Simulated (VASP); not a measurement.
## Ti3AlC2: energy above the fitted minimum against volume, fitted and tested on a withheld row

System: Ti3AlC2, 6 Ti, 2 Al and 4 C in the cell, space group P6_3/mmc. From the study “A VASP study of Ti3AlC2 (r2SCAN): structure first, properties next”.

Method: Birch-Murnaghan fit, r2SCAN; plane waves and PAW (VASP 6.6.1). No search among competing phases was made, and a listed structure need not be the one stable at ambient conditions. All values are for a static lattice at zero temperature.

The table, with one value held back:

| volume (Å³/atom) | energy above the fitted minimum (eV/atom) |
| --- | --- |
| 11.917 | 0.03100 |
| 12.17 | ? |
| 12.424 | 0.00330 |
| 12.677 | 0.00000 |
| 12.931 | 0.00284 |
| 13.184 | 0.01122 |
| 13.438 | 0.02463 |

Q: Choose a law, fit it, and give the withheld energy above the fitted minimum (volume = 12.17 Å³/atom).

**Law.** Energy against volume follows the Birch–Murnaghan form, which is a polynomial in the Eulerian strain: third order, a cubic in t = (V/12.677)^(−2/3) − 1. In symbols, E = c0 + c1 t + c2 t² + c3 t³, with energy above the fitted minimum in eV/atom.

**Fit.** Least squares on 6 rows gives c0 = 2.8702e-6, c1 = 0.0100146, c2 = 17.2402 and c3 = 0.715365.

| volume (Å³/atom) | t | computed | fit | computed − fit |
| --- | --- | --- | --- | --- |
| 11.917 | 0.042077 | 0.03100 | 0.031000 | 0.000000 |
| 12.424 | 0.01353 | 0.00330 | 0.003296 | 0.000004 |
| 12.677 | 0 | 0.00000 | 0.000003 | -0.000003 |
| 12.931 | -0.013138 | 0.00284 | 0.002846 | -0.000006 |
| 13.184 | -0.025804 | 0.01122 | 0.011212 | 0.000008 |
| 13.438 | -0.038119 | 0.02463 | 0.024633 | -0.000003 |

The slope vanishes at t = -2.90e-4, so the minimum lies at V = 12.677 × (1 + t)^(−3/2) = 12.68 Å³/atom. There B = V d²E/dV² = (4/9)(1 + t)² (d²E/dt²) / V = 193 GPa.

Shape and fractional positions are held, so this modulus can lie above that of a cell free to relax.

**Prediction.** At volume = 12.17 Å³/atom, t = 0.027584, so the law predicts 0.013412 eV/atom. The computed value is 0.01340 eV/atom, 0.000012 below the prediction. The row lies between fitted rows, so this is an interpolation. The miss is 2.5 times the rms residual of the fit, 0.000005.

Wall times in the study that this comes from, which may hold more runs than are used here (VASP, r2SCAN, Ti3AlC2, 12 atoms, cutoff 520 eV), all on 8 MPI ranks of Intel Xeon 6975P-C (Granite Rapids), shared host:

| run | k-mesh | runs | wall time |
| --- | --- | --- | --- |
| cell relaxation | 8×8×2 | 1 | 5 min |
| SCF | 8×8×2 | 9 | 47 to 81 s each |
| SCF and bands | 8×8×2 | 1 | 3.7 min |
| SCF and DOS | 12×12×2 | 1 | 1.7 min |

[Hosts, paths, dates, database ids (printed as entryN), source tags and the programs' standing remarks are cut or masked in the printed files.]

[A measured line is paired with the nearest computed mode of its activity, which favours agreement.]

[In band tables of VASP the shares of atoms and orbitals are scaled to a sum of 1 inside the atoms' spheres.]
